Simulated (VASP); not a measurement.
## NbRu: electric field gradients with PBEsol

NbRu:

```
Nb Ru
1.0
     3.20509    0.00000    0.00000
     0.00000    3.20509    0.00000
     0.00000    0.00000    3.20509
Nb Ru
1 1
Direct
  0.00000 0.00000 0.00000
  0.50000 0.50000 0.50000
```

```
Program                : VASP 6.6.1
Task                   : electric field gradients
Functional             : PBEsol
Potentials or basis    : VASP PAW PBE potentials, release 64 (Nb_sv, Ru_pv)
Cutoff                 : 520 eV
k mesh                 : 11 × 11 × 11
Occupations            : fermi-dirac, width 0.03 eV
Spin                   : no spin polarisation
Dipole correction      : no
Further INCAR settings : ALGO = Normal; EDIFF = 1e-08; NBANDS = 20
```

```
Pressure                                : -14.2 GPa
Band gap on the k mesh                  : zero (an odd number of electrons rules out a gap without spin polarisation)
Largest electric field gradient by atom : zero within the noise of the run
```

Levels at points of the mesh, in eV from the Fermi level:
| k point | band 11 | band 12 | band 13 | band 14 | band 15 | band 16 |
| --- | --- | --- | --- | --- | --- | --- |
| (0.00, 0.00, 0.00) | -2.20 | -2.20 | -2.20 | 0.80 | 0.80 | 3.28 |

Wall time 39 s on 1 thread of Intel Xeon 8259CL, on a shared host, peak memory 0.16 GiB.

Caveat: the cell stands under tension; the PAW data sets were made with another functional, which shifts forces and pressure a little.
